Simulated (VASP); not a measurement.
# GdZr7O16 (a cell with a defect) (Cubic zirconia) in VASP: single point with PBE

Aim: the single point of GdZr7O16 (a cell with a defect) (Cubic zirconia) with PBE.

Program: VASP 6.6.1. These are calculated values, not measurements. Logs are shortened: lines on timing, memory, paths and dates and some standing lists are left out, and cuts for length are marked.

### 1 The cell of the first run

The cell holds a defect, 24 atoms: a = 7.170 Å, b = 7.170 Å, c = 7.170 Å, α = 60.00°, β = 60.00°, γ = 60.00°.

### 2 Single point, PBE, collinear spin, ferromagnetic start

Contents of INCAR:

```
PREC = Accurate ; ENCUT = 520
EDIFF = 1E-6 ; ISMEAR = -1
SIGMA = 0.01 ; LREAL = Auto
LASPH = True ; NELM = 150
ALGO = Normal ; ISIF = 2
LWAVE = False ; LCHARG = True
ISPIN = 2 ; MAGMOM = 7 0 0 0 0 0 0 0 0 0 0 0 0 0 0 0 0 0 0 0 0 0 0 0
LORBIT = 11 ; LMAXMIX = 6
GGA = PE ; LELF = True
LVHAR = True ; NBANDS = 121
NELECT = 199.0
```

Contents of KPOINTS:

```
Automatic mesh
0
Gamma
  3 3 3
```

Contents of POSCAR:

```
GdZr7O16
1.0
    0.0000000000      5.0700000000      5.0700000000
    5.0700000000      0.0000000000      5.0700000000
    5.0700000000      5.0700000000      0.0000000000
Gd Zr O
1 7 16
Direct
    0.0000000000      0.0000000000      0.0000000000
    0.0000000000      0.0000000000      0.5000000000
    0.0000000000      0.5000000000      0.0000000000
    0.0000000000      0.5000000000      0.5000000000
    0.5000000000      0.0000000000      0.0000000000
    0.5000000000      0.0000000000      0.5000000000
    0.5000000000      0.5000000000      0.0000000000
    0.5000000000      0.5000000000      0.5000000000
    0.1306038558      0.1306038558      0.1306038558
    0.1306038558      0.1306038558      0.6081884327
    0.1306038558      0.6081884327      0.1306038558
    0.1299775849      0.6233408050      0.6233408050
    0.6081884327      0.1306038558      0.1306038558
    0.6233408050      0.1299775849      0.6233408050
    0.6233408050      0.6233408050      0.1299775849
    0.6233408050      0.6233408050      0.6233408050
    0.3766591950      0.3766591950      0.3766591950
    0.3766591950      0.3766591950      0.8700224151
    0.3766591950      0.8700224151      0.3766591950
    0.3918115673      0.8693961442      0.8693961442
    0.8700224151      0.3766591950      0.3766591950
    0.8693961442      0.3918115673      0.8693961442
    0.8693961442      0.8693961442      0.3918115673
    0.8693961442      0.8693961442      0.8693961442
```

Potentials or basis: VASP PAW PBE potentials, release 64 (Gd, Zr_sv, O).

Launch:

```bash
$ cat potpaw_PBE.64/Gd/POTCAR potpaw_PBE.64/Zr_sv/POTCAR potpaw_PBE.64/O/POTCAR > POTCAR
$ mpirun -np 1 vasp_std > vasp.out
```

OUTCAR:

```text
PREC = Accurate
   ENCUT = 520
   EDIFF = 1E-6
   ISMEAR = -1
   LREAL = Auto
   LASPH = True
   NELM = 150
   ISIF = 2
   ISPIN = 2
   LORBIT = 11
   GGA = PE
   NELECT = 199.0

 ion  position               nearest neighbor table
   1  0.000  0.000  0.000-  10 2.29  11 2.29  13 2.29  20 2.29  22 2.29  23 2.29   9 2.29  24 2.29
                             5 3.59   2 3.59   3 3.59   2 3.59   4 3.59   6 3.59   3 3.59   4 3.59
   2  0.000  0.000  0.500-   9 2.16  24 2.16  23 2.16  10 2.16  19 2.21  21 2.21  12 2.21  14 2.21
                             6 3.59   1 3.59   4 3.59   1 3.59   3 3.59   5 3.59   3 3.59   4 3.59
   3  0.000  0.500  0.000-   9 2.16  24 2.16  22 2.16  11 2.16  18 2.21  21 2.21  12 2.21  15 2.21
                             7 3.59   1 3.59   4 3.59   2 3.59   4 3.59   8 3.59   1 3.59   2 3.59
   4  0.000  0.500  0.500-  10 2.16  11 2.16  22 2.16  23 2.16  12 2.21  21 2.21  17 2.21  16 2.21
                             8 3.59   2 3.59   3 3.59   1 3.59   3 3.59   7 3.59   1 3.59   2 3.59
   5  0.500  0.000  0.000-   9 2.16  24 2.16  20 2.16  13 2.16  18 2.21  19 2.21  14 2.21  15 2.21
                             7 3.59   1 3.59   6 3.59   2 3.59   6 3.59   8 3.59   3 3.59   7 3.59
   6  0.500  0.000  0.500-  10 2.16  13 2.16  20 2.16  23 2.16  14 2.21  19 2.21  17 2.21  16 2.21
                             8 3.59   2 3.59   5 3.59   1 3.59   5 3.59   7 3.59   4 3.59   7 3.59
   7  0.500  0.500  0.000-  11 2.16  13 2.16  20 2.16  22 2.16  15 2.21  18 2.21  17 2.21  16 2.21
                             8 3.59   3 3.59   5 3.59   4 3.59   6 3.59   8 3.59   1 3.59   5 3.59
   8  0.500  0.500  0.500-  16 2.17  17 2.17  15 2.17  12 2.17  14 2.17  18 2.17  19 2.17  21 2.17
                             7 3.59   4 3.59   6 3.59   3 3.59   5 3.59   7 3.59   2 3.59   5 3.59
   9  0.131  0.131  0.131-   2 2.16   3 2.16   5 2.16   1 2.29
  10  0.131  0.131  0.608-   4 2.16   6 2.16   2 2.16   1 2.29
  11  0.131  0.608  0.131-   4 2.16   7 2.16   3 2.16   1 2.29
  12  0.130  0.623  0.623-   8 2.17   4 2.21   2 2.21   3 2.21
  13  0.608  0.131  0.131-   6 2.16   7 2.16   5 2.16   1 2.29
  14  0.623  0.130  0.623-   8 2.17   6 2.21   2 2.21   5 2.21
[... 8 lines left out ...]
  23  0.869  0.869  0.392-   4 2.16   6 2.16   2 2.16   1 2.29
  24  0.869  0.869  0.869-   2 2.16   3 2.16   5 2.16   1 2.29

  LATTYP: Found a face centered cubic cell.
 ALAT       =    10.1400000000

  Lattice vectors:

 A1 = (   0.0000000000,   5.0700000000,   5.0700000000)
 A2 = (   5.0700000000,   0.0000000000,   5.0700000000)
 A3 = (   5.0700000000,   5.0700000000,   0.0000000000)

Analysis of symmetry for initial positions (statically):
=====================================================================
 Subroutine PRICEL returns:
 Original cell was already a primitive cell.

 Routine SETGRP: Setting up the symmetry group for a
 face centered cubic supercell.

 Subroutine GETGRP returns: Found 48 space group operations
 (whereof 48 operations were pure point group operations)
 out of a pool of 48 trial point group operations.

The static configuration has the point symmetry O_h .

Analysis of symmetry for dynamics (positions and initial velocities):
=====================================================================
 Subroutine PRICEL returns:
 Original cell was already a primitive cell.

 Routine SETGRP: Setting up the symmetry group for a
 face centered cubic supercell.

 Subroutine GETGRP returns: Found 48 space group operations
 (whereof 48 operations were pure point group operations)
 out of a pool of 48 trial point group operations.

The dynamic configuration has the point symmetry O_h .

Analysis of structural, dynamic, and magnetic symmetry:
=====================================================================
 Subroutine PRICEL returns:
 Original cell was already a primitive cell.

 Routine SETGRP: Setting up the symmetry group for a
 face centered cubic supercell.

 Subroutine GETGRP returns: Found 48 space group operations
 (whereof 48 operations were pure point group operations)
 out of a pool of 48 trial point group operations.

The overall configuration has the point symmetry O_h .

 Subroutine INISYM returns: Found 48 space group operations
 (whereof 48 operations are pure point group operations),
 and found     1 'primitive' translations

[... 108 lines left out ...]
   PREC   = accura    normal or accurate (medium, high low for compatibility)
   ISTART =      0    job   : 0-new  1-cont  2-samecut
   ICHARG =      2    charge: 1-file 2-atom 10-const
   ISPIN  =      2    spin polarized calculation?
   LNONCOLLINEAR =      F non collinear calculations
   LSORBIT =      F    spin-orbit coupling
   LASPH  =      T    aspherical Exc in radial PAW
   ENCUT  =  520.0 eV  38.22 Ry    6.18 a.u.  13.33 13.33 13.33*2*pi/ulx,y,z
   NELM   =    150;   NELMIN=  2; NELMDL= -5     # of ELM steps
   EDIFF  = 0.1E-05   stopping-criterion for ELM
   LREAL  =      T    real-space projection
   EDIFFG = 0.1E-04   stopping-criterion for IOM
   NSW    =      0    number of steps for IOM
   IBRION =     -1    ionic relax: 0-MD 1-quasi-New 2-CG
   NFREE  =      0    steps in history (QN), initial steepest desc. (CG)
   ISIF   =      2    stress and relaxation
   ISYM   =      2    0-nonsym 1-usesym 2-fastsym
   POTIM  = 0.5000    time-step for ionic-motion
   TEBEG  =    0.0;   TEEND  =   0.0 temperature during run
   PSTRESS=    0.0 pullay stress
   NELECT =     199.0000    total number of electrons
   NUPDOWN=      -1.0000    fix difference up-down
   EMIN   =  10.00;   EMAX   =-10.00  energy-range for DOS
   EFERMI =   0.00;   METHOD = LEGACY
   ISMEAR =    -1;   SIGMA  =   0.01  broadening in eV -4-tet -1-fermi 0-gaus
   EFERMI_NEDOS =   21; number of points for ismear=-14 and -15
   IALGO  =     38    algorithm
   IMIX   =      4    mixing-type and parameters
     AMIX     =   0.40;   BMIX     =  1.00
     AMIX_MAG =   1.60;   BMIX_MAG =  1.00
  volume/ion in A,a.u.               =      10.86        73.29
  Fermi-wavevector in a.u.,A,eV,Ry     =   1.496263  2.827527 30.460758  2.238803
  Thomas-Fermi vector in A             =   2.608302
   LORBIT       =     11    0 simple, 1 ext, 2 COOP (PROOUT), +10 PAW based schemes
   GGA     = PE    functional components
   LHFCALC =     F    Hartree Fock is set to
   AEXX    =    0.0000 exact exchange contribution
   IVDW    =     0    specifies the selected vdW correction
   LEPSILON=     F    determine dielectric tensor
   LRPA    =     F    only Hartree local field effects (RPA)
 spin polarized calculation
  energy-cutoff  :      520.00
  volume of cell :      260.65
 maximum number of plane-waves:      7036
 NGX is ok and might be reduce to    54
   NGX = 27   NGY = 27   NGZ = 27

 number of electron     199.0000015 magnetization       7.0000008

 Free energy of the ion-electron system (eV)
  ---------------------------------------------------
  ext. energy  EPLUGINS =         0.00000000
  ---------------------------------------------------
  free energy    TOTEN  =      -222.18691081 eV

  energy without entropy =     -222.18691081  energy(sigma->0) =     -222.18691081

 E-fermi :   7.6181     XC(G=0): -11.9403

 val. band max:        7.3457596943   @ k =   0.0000   0.0000   0.0000
 cond. band min:      10.3915519239   @ k =   0.0000   0.0000   0.0000
 fundamental gap:      3.0457922296
 Fermi energy:         7.6181357293

 spin component 1

 k-point     1 :       0.0000    0.0000    0.0000
  band No.  band energies     occupation
      1     -41.0907      1.00000
      2     -41.0549      1.00000
      3     -41.0549      1.00000
      4     -41.0549      1.00000
      5     -41.0378      1.00000
      6     -41.0378      1.00000
[... 445 lines left out ...]
    110      11.3669      0.00000
    111      11.3935      0.00000
 Fermi energy:         7.6181357293

 spin component 2

 k-point     1 :       0.0000    0.0000    0.0000
  band No.  band energies     occupation
      1     -41.0901      1.00000
      2     -41.0543      1.00000
      3     -41.0543      1.00000
      4     -41.0543      1.00000
      5     -41.0372      1.00000
      6     -41.0372      1.00000
[... 445 lines left out ...]
    110      11.3959      0.00000
    111      11.4117      0.00000
 [bands above 111 left out]

------------------------ aborting loop because EDIFF is reached ----------------------------------------

  FORCE on cell =-STRESS in cart. coord.  units (eV):
  Direction    XX          YY          ZZ          XY          YZ          ZX
  --------------------------------------------------------------------------------------
  -------------------------------------------------------------------------------------
  Total       33.6437755     33.6437755     33.6437755      0.0000000      0.0000000     -0.0000000
  in kB      206.8051909    206.8051909    206.8051909      0.0000000      0.0000000     -0.0000000
  external PRESSURE =     206.8051909 kB  Pullay stress =       0.0000000 kB

 VOLUME and BASIS-vectors are now :
 -----------------------------------------------------------------------------
  energy-cutoff  :      520.00
  volume of cell :      260.65
      direct lattice vectors                 reciprocal lattice vectors
     0.000000000  5.070000000  5.070000000    -0.098619329  0.098619329  0.098619329
     5.070000000  0.000000000  5.070000000     0.098619329 -0.098619329  0.098619329
     5.070000000  5.070000000  0.000000000     0.098619329  0.098619329 -0.098619329

 POSITION                                       TOTAL-FORCE (eV/Angst)
 -----------------------------------------------------------------------------------
      0.00000      0.00000      0.00000        -0.000000      0.000000      0.000000
      2.53500      2.53500      0.00000        -0.000000      0.000000      0.000000
      2.53500      0.00000      2.53500        -0.000000      0.000000      0.000000
      5.07000      2.53500      2.53500        -0.000000      0.000000      0.000000
      0.00000      2.53500      2.53500        -0.000000      0.000000      0.000000
      2.53500      5.07000      2.53500        -0.000000      0.000000      0.000000
[... 16 lines left out ...]
      6.39432      6.39432      8.81568         0.002288      0.002288     -0.002288
      8.81568      8.81568      8.81568        -0.002288     -0.002288     -0.002288
 -----------------------------------------------------------------------------------
    total drift:                                0.000000      0.000000     -0.000000

  FREE ENERGIE OF THE ION-ELECTRON SYSTEM (eV)
  ---------------------------------------------------
  free  energy   TOTEN  =      -222.1869108108 eV

  energy  without entropy=     -222.1869108108  energy(sigma->0) =     -222.18691081

 total charge

# of ion       s       p       d       f       tot
--------------------------------------------------
    1        2.034   5.704   0.518   7.081  15.336
    2        2.176   6.062   1.371   0.000   9.609
    3        2.176   6.062   1.371   0.000   9.609
    4        2.176   6.062   1.371   0.000   9.609
    5        2.176   6.062   1.371   0.000   9.609
    6        2.176   6.062   1.371   0.000   9.609
[... 16 lines left out ...]
   23        1.567   3.561   0.000   0.000   5.128
   24        1.567   3.561   0.000   0.000   5.128
--------------------------------------------------
tot         42.345 105.110  10.142   7.081 164.677

 magnetization (x)

# of ion       s       p       d       f       tot
--------------------------------------------------
    1       -0.007  -0.083   0.032   6.804   6.746
    2        0.000   0.000   0.001   0.000   0.001
    3        0.000   0.000   0.001   0.000   0.001
    4        0.000   0.000   0.001   0.000   0.001
    5        0.000   0.000   0.001   0.000   0.001
    6        0.000   0.000   0.001   0.000   0.001
[... 16 lines left out ...]
   23        0.000   0.005   0.000   0.000   0.005
   24        0.000   0.005   0.000   0.000   0.005
--------------------------------------------------
tot         -0.005  -0.044   0.036   6.804   6.792
```

It took 28 min on 1 thread of Intel Xeon Platinum 8259CL at 2.50GHz (Skylake/Cascade Lake), shared host; peak memory 0.63 GiB.

What came out:

```yaml
Free_energy: -222.1869 eV
Largest_force: 0.004 eV/Å
Net_moment: 7.00 μB per cell
Site_moments: Gd +6.75; Zr +0.00; O +0.01, +0.00 μB
Valence_electrons_inside_the_program's_atomic_spheres: Gd 15.34; Zr 9.61, 9.66; O 5.13
```

Forces in eV/Å, atoms in the order of the input:
```
Gd   0.000  0.000  0.000
Zr   0.000  0.000  0.000
Zr   0.000  0.000  0.000
Zr   0.000  0.000  0.000
Zr   0.000  0.000  0.000
Zr   0.000  0.000  0.000
Zr   0.000  0.000  0.000
Zr   0.000  0.000  0.000
O    0.002  0.002  0.002
O   -0.002 -0.002  0.002
O   -0.002  0.002 -0.002
O    0.001 -0.001 -0.001
O    0.002 -0.002 -0.002
O   -0.001  0.001 -0.001
O   -0.001 -0.001  0.001
O    0.001  0.001  0.001
O   -0.001 -0.001 -0.001
O    0.001  0.001 -0.001
O    0.001 -0.001  0.001
O   -0.002  0.002  0.002
O   -0.001  0.001  0.001
O    0.002 -0.002  0.002
O    0.002  0.002 -0.002
O   -0.002 -0.002 -0.002
```

Caveat: the cell carries a net charge on a neutralising background, which shifts energy and pressure; the cell is charged against a uniform background, so pressure and absolute levels hang on convention; spin-orbit coupling is left out, which moves the levels of the heavy elements; without U or exact exchange the f levels are misplaced, which can shift volumes.
